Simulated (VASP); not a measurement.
# Ba2CuWO6 (I4/m) in VASP: reference runs, part 2 of 2

VASP 6.6.1.

## (3) Single point, PBE

File INCAR:

```
SYSTEM = Ba2CuWO6
  PREC = Accurate
  ENCUT = 520
  EDIFF = 1E-7
  ISMEAR = -1
  SIGMA = 0.05
  LREAL = .False.
  LASPH = .True.
  NELM = 100
  ALGO = Normal
  ISIF = 2
  LWAVE = .False.
  LCHARG = .False.
  GGA = PE
  NBANDS = 52
```

File KPOINTS:

```
regular mesh
0
Gamma
  7 7 7
  0 0 0
```

File POSCAR:

```
Ba2CuWO6
1.0
   -2.7821000000      2.7821000000      4.3181500000
    2.7821000000     -2.7821000000      4.3181500000
    2.7821000000      2.7821000000     -4.3181500000
W Ba Cu O
1 2 1 6
Direct
    0.5000000000      0.5000000000      0.0000000000
    0.2500000000      0.7500000000      0.5000000000
    0.7500000000      0.2500000000      0.5000000000
    0.0000000000      0.0000000000      0.0000000000
    0.7200000000      0.7200000000      0.0000000000
    0.2800000000      0.2800000000      0.0000000000
    0.7280000000      0.2380000000      0.9660000000
    0.7620000000      0.7280000000      0.4900000000
    0.2720000000      0.7620000000      0.0340000000
    0.2380000000      0.2720000000      0.5100000000
```

Potentials or basis: VASP PAW PBE potentials, release 64 (W_sv, Ba_sv, Cu, O).

Run with:

```console
> cat potpaw_PBE.64/W_sv/POTCAR potpaw_PBE.64/Ba_sv/POTCAR potpaw_PBE.64/Cu/POTCAR potpaw_PBE.64/O/POTCAR > POTCAR
> mpirun -np 1 vasp_std > vasp.out
```

OUTCAR:

```text
SYSTEM = Ba2CuWO6
   PREC = Accurate
   ENCUT = 520
   EDIFF = 1E-7
   ISMEAR = -1
   LREAL = .False.
   LASPH = .True.
   NELM = 100
   ISIF = 2
   GGA = PE

 ion  position               nearest neighbor table
   1  0.500  0.500  0.000-   5 1.90   6 1.90   7 1.93   8 1.93   9 1.93  10 1.93   2 3.52   3 3.52
                             2 3.52   3 3.52   2 3.52   3 3.52   2 3.52   3 3.52
   2  0.250  0.750  0.500-   6 2.79   5 2.79   6 2.79   5 2.79   9 2.83  10 2.83   7 2.83   8 2.83
                            10 3.01   9 3.01   8 3.01   7 3.01   1 3.52   1 3.52   4 3.52   4 3.52
   3  0.750  0.250  0.500-   6 2.79   5 2.79   6 2.79   5 2.79   9 2.83  10 2.83   7 2.83   8 2.83
                             7 3.01   8 3.01   9 3.01  10 3.01   4 3.52   4 3.52   1 3.52   4 3.52
   4  0.000  0.000  0.000-  10 2.01   7 2.01   9 2.01   8 2.01   3 3.52   2 3.52   3 3.52   2 3.52
                             3 3.52   2 3.52   3 3.52   2 3.52
   5  0.720  0.720  0.000-   1 1.90   3 2.79   2 2.79   2 2.79   3 2.79
   6  0.280  0.280  0.000-   1 1.90   2 2.79   3 2.79   2 2.79   3 2.79
   7  0.728  0.238  0.966-   1 1.93   4 2.01   3 2.83   2 2.83   2 3.01   3 3.01
   8  0.762  0.728  0.490-   1 1.93   4 2.01   2 2.83   3 2.83   3 3.01   2 3.01
   9  0.272  0.762  0.034-   1 1.93   4 2.01   3 2.83   2 2.83   2 3.01   3 3.01
  10  0.238  0.272  0.510-   1 1.93   4 2.01   3 2.83   2 2.83   3 3.01   2 3.01

  LATTYP: Found a body centered tetragonal cell.
 ALAT       =     5.5642000000
 C/A-ratio  =     1.5521189030

  Lattice vectors:

 A1 = (  -2.7821000000,   2.7821000000,   4.3181500000)
 A2 = (   2.7821000000,  -2.7821000000,   4.3181500000)
 A3 = (   2.7821000000,   2.7821000000,  -4.3181500000)

Analysis of symmetry for initial positions (statically):
=====================================================================
 Subroutine PRICEL returns:
 Original cell was already a primitive cell.

 Routine SETGRP: Setting up the symmetry group for a
 body centered tetragonal supercell.

 Subroutine GETGRP returns: Found  8 space group operations
 (whereof  8 operations were pure point group operations)
 out of a pool of 16 trial point group operations.

[... 161 lines left out ...]
 non-spin polarized calculation
  energy-cutoff  :      520.00
  volume of cell :      133.69
 maximum number of plane-waves:      3632
 NGX is ok and might be reduce to    48
   NGX = 21   NGY = 21   NGZ = 21

 number of electron      80.9999997 magnetization

 Free energy of the ion-electron system (eV)
  ---------------------------------------------------
  ext. energy  EPLUGINS =         0.00000000
  ---------------------------------------------------
  free energy    TOTEN  =       -72.17708977 eV

  energy without entropy =      -72.14948344  energy(sigma->0) =      -72.16328660

 E-fermi :   4.1922     XC(G=0): -11.1154

 val. band max:        4.1744974040   @ k =  -0.4286   0.4286   0.2857
 cond. band min:       4.1968511798   @ k =  -0.4286   0.4286  -0.2857
 fundamental gap:      0.0223537758
 Fermi energy:         4.1922087910

 k-point     1 :       0.0000    0.0000    0.0000
  band No.  band energies     occupation
      1     -71.0073      2.00000
      2     -35.2687      2.00000
      3     -35.2687      2.00000
      4     -35.2376      2.00000
      5     -21.7446      2.00000
      6     -21.5113      2.00000
[... 1309 lines left out ...]
     51      11.6570      0.00000
     52      11.9474      0.00000

 [... further k-points ...]

------------------------ aborting loop because EDIFF is reached ----------------------------------------

  FORCE on cell =-STRESS in cart. coord.  units (eV):
  Direction    XX          YY          ZZ          XY          YZ          ZX
  --------------------------------------------------------------------------------------
  -------------------------------------------------------------------------------------
  Total        5.4205541      5.4205541      7.3256498      0.0000002      0.0000000      0.0000000
  in kB       64.9607568     64.9607568     87.7917185      0.0000019      0.0000000      0.0000000
  external PRESSURE =      72.5710774 kB  Pullay stress =       0.0000000 kB

 VOLUME and BASIS-vectors are now :
 -----------------------------------------------------------------------------
  energy-cutoff  :      520.00
  volume of cell :      133.69
      direct lattice vectors                 reciprocal lattice vectors
    -2.782100000  2.782100000  4.318150000     0.000000000  0.179720355  0.115790327
     2.782100000 -2.782100000  4.318150000     0.179720355  0.000000000  0.115790327
     2.782100000  2.782100000 -4.318150000     0.179720355  0.179720355  0.000000000

 POSITION                                       TOTAL-FORCE (eV/Angst)
 -----------------------------------------------------------------------------------
      0.00000      0.00000      4.31815         0.000000      0.000000     -0.000000
      2.78210      0.00000      2.15908         0.000000      0.000000     -0.000000
      0.00000      2.78210      2.15908         0.000000      0.000000     -0.000000
      0.00000      0.00000      0.00000         0.000000      0.000000     -0.000000
      0.00000      0.00000      6.21814         0.000000      0.000000      0.729653
      0.00000      0.00000      2.41816         0.000000      0.000000     -0.729653
      1.32428      4.05074      0.00000        -0.251337      0.335477     -0.000000
      1.26864      1.45782      4.31815         0.335477      0.251337     -0.000000
      1.45782     -1.26864      4.31815         0.251337     -0.335477     -0.000000
      1.51346      1.32428      0.00000        -0.335477     -0.251337     -0.000000
 -----------------------------------------------------------------------------------
    total drift:                                0.000000      0.000000     -0.000000

  FREE ENERGIE OF THE ION-ELECTRON SYSTEM (eV)
  ---------------------------------------------------
  free  energy   TOTEN  =       -72.1770897696 eV

  energy  without entropy=      -72.1494834351  energy(sigma->0) =      -72.16328660
```

OSZICAR:

```text
N       E                     dE             d eps       ncg     rms          rms(c)
DAV:   1     0.960343812557E+03    0.96034E+03   -0.40336E+04  5696   0.171E+03
DAV:   2     0.323819073992E+02   -0.92796E+03   -0.85903E+03  6004   0.477E+02
DAV:   3    -0.832536527183E+02   -0.11564E+03   -0.11179E+03  7024   0.171E+02
DAV:   4    -0.889166538421E+02   -0.56630E+01   -0.56216E+01  8432   0.367E+01
DAV:   5    -0.890860789814E+02   -0.16943E+00   -0.16898E+00  7284   0.503E+00    0.511E+01
DAV:   6    -0.762519913183E+02    0.12834E+02   -0.11301E+02  7596   0.920E+01    0.197E+01
DAV:   7    -0.726233559681E+02    0.36286E+01   -0.27279E+01  7948   0.104E+02    0.126E+01
DAV:   8    -0.722486702862E+02    0.37469E+00   -0.64936E+00  8304   0.290E+01    0.712E+00
DAV:   9    -0.721840998481E+02    0.64570E-01   -0.11736E+00  8048   0.114E+01    0.151E+00
DAV:  10    -0.721744395840E+02    0.96603E-02   -0.75232E-02  7652   0.282E+00    0.366E-01
DAV:  11    -0.721764663731E+02   -0.20268E-02   -0.60445E-03  7096   0.464E-01    0.157E-01
DAV:  12    -0.721770258351E+02   -0.55946E-03   -0.90815E-04  7264   0.192E-01    0.387E-02
DAV:  13    -0.721770790244E+02   -0.53189E-04   -0.13339E-04  8480   0.117E-01    0.188E-02
DAV:  14    -0.721770889130E+02   -0.98887E-05   -0.21992E-05  7692   0.410E-02    0.990E-03
DAV:  15    -0.721770899798E+02   -0.10668E-05   -0.42160E-06  8208   0.191E-02    0.427E-03
DAV:  16    -0.721770898215E+02    0.15832E-06   -0.96924E-07  7808   0.104E-02    0.214E-03
DAV:  17    -0.721770897696E+02    0.51826E-07   -0.73624E-08  4328   0.488E-03
   1 F= -.72177090E+02 E0= -.72163287E+02  d E =-.276063E-01
```

stdout:

```text
POSCAR found type information on POSCAR W BaCuO
 POSCAR found :  4 types and      10 ions
 scaLAPACK will be used
 LDA part: xc-table for (Slater+PW92), standard interpolation
 POSCAR, INCAR and KPOINTS ok, starting setup
 FFT: planning ... GRIDC
 FFT: planning ... GRID_SOFT
 FFT: planning ... GRID
 WAVECAR not read
 entering main loop
```

Run time: 7.1 min. Hardware: 1 thread of AMD EPYC 9R45 (Zen 5), shared host; peak memory 0.51 GiB.

Results:

| Property | Result |
| --- | --- |
| Free energy | -72.1771 eV |
| Pressure | 7.3 GPa |
| Largest force | 0.730 eV/Å |
| Band gap on the k mesh | none (metal or under the smearing width) |

Forces in eV/Å, atoms in the order of the input:
```
W    0.000  0.000  0.000
Ba   0.000  0.000  0.000
Ba   0.000  0.000  0.000
Cu   0.000  0.000  0.000
O    0.000  0.000  0.730
O    0.000  0.000 -0.730
O   -0.251  0.335  0.000
O    0.335  0.251  0.000
O    0.251 -0.335  0.000
O   -0.335 -0.251  0.000
```

Levels at points of the mesh, in eV from the Fermi level:
| k point | band 37 | band 38 | band 39 | band 40 | band 41 | band 42 | band 43 | band 44 | band 45 | band 46 |
| --- | --- | --- | --- | --- | --- | --- | --- | --- | --- | --- |
| (0.00, 0.00, 0.00) | -1.11 | -0.90 | -0.90 | -0.87 | -0.81 | 2.57 | 2.79 | 2.79 | 3.64 | 4.71 |

Caveat: an odd number of electrons without spin polarisation forces a metal; a magnetic or distorted state may lie lower; the run has no spin polarisation; semilocal functionals often make such compounds metallic where correlation or magnetic order opens a gap, which also shifts bond lengths. Spin-orbit coupling is left out, which matters for the levels of Ba, W.
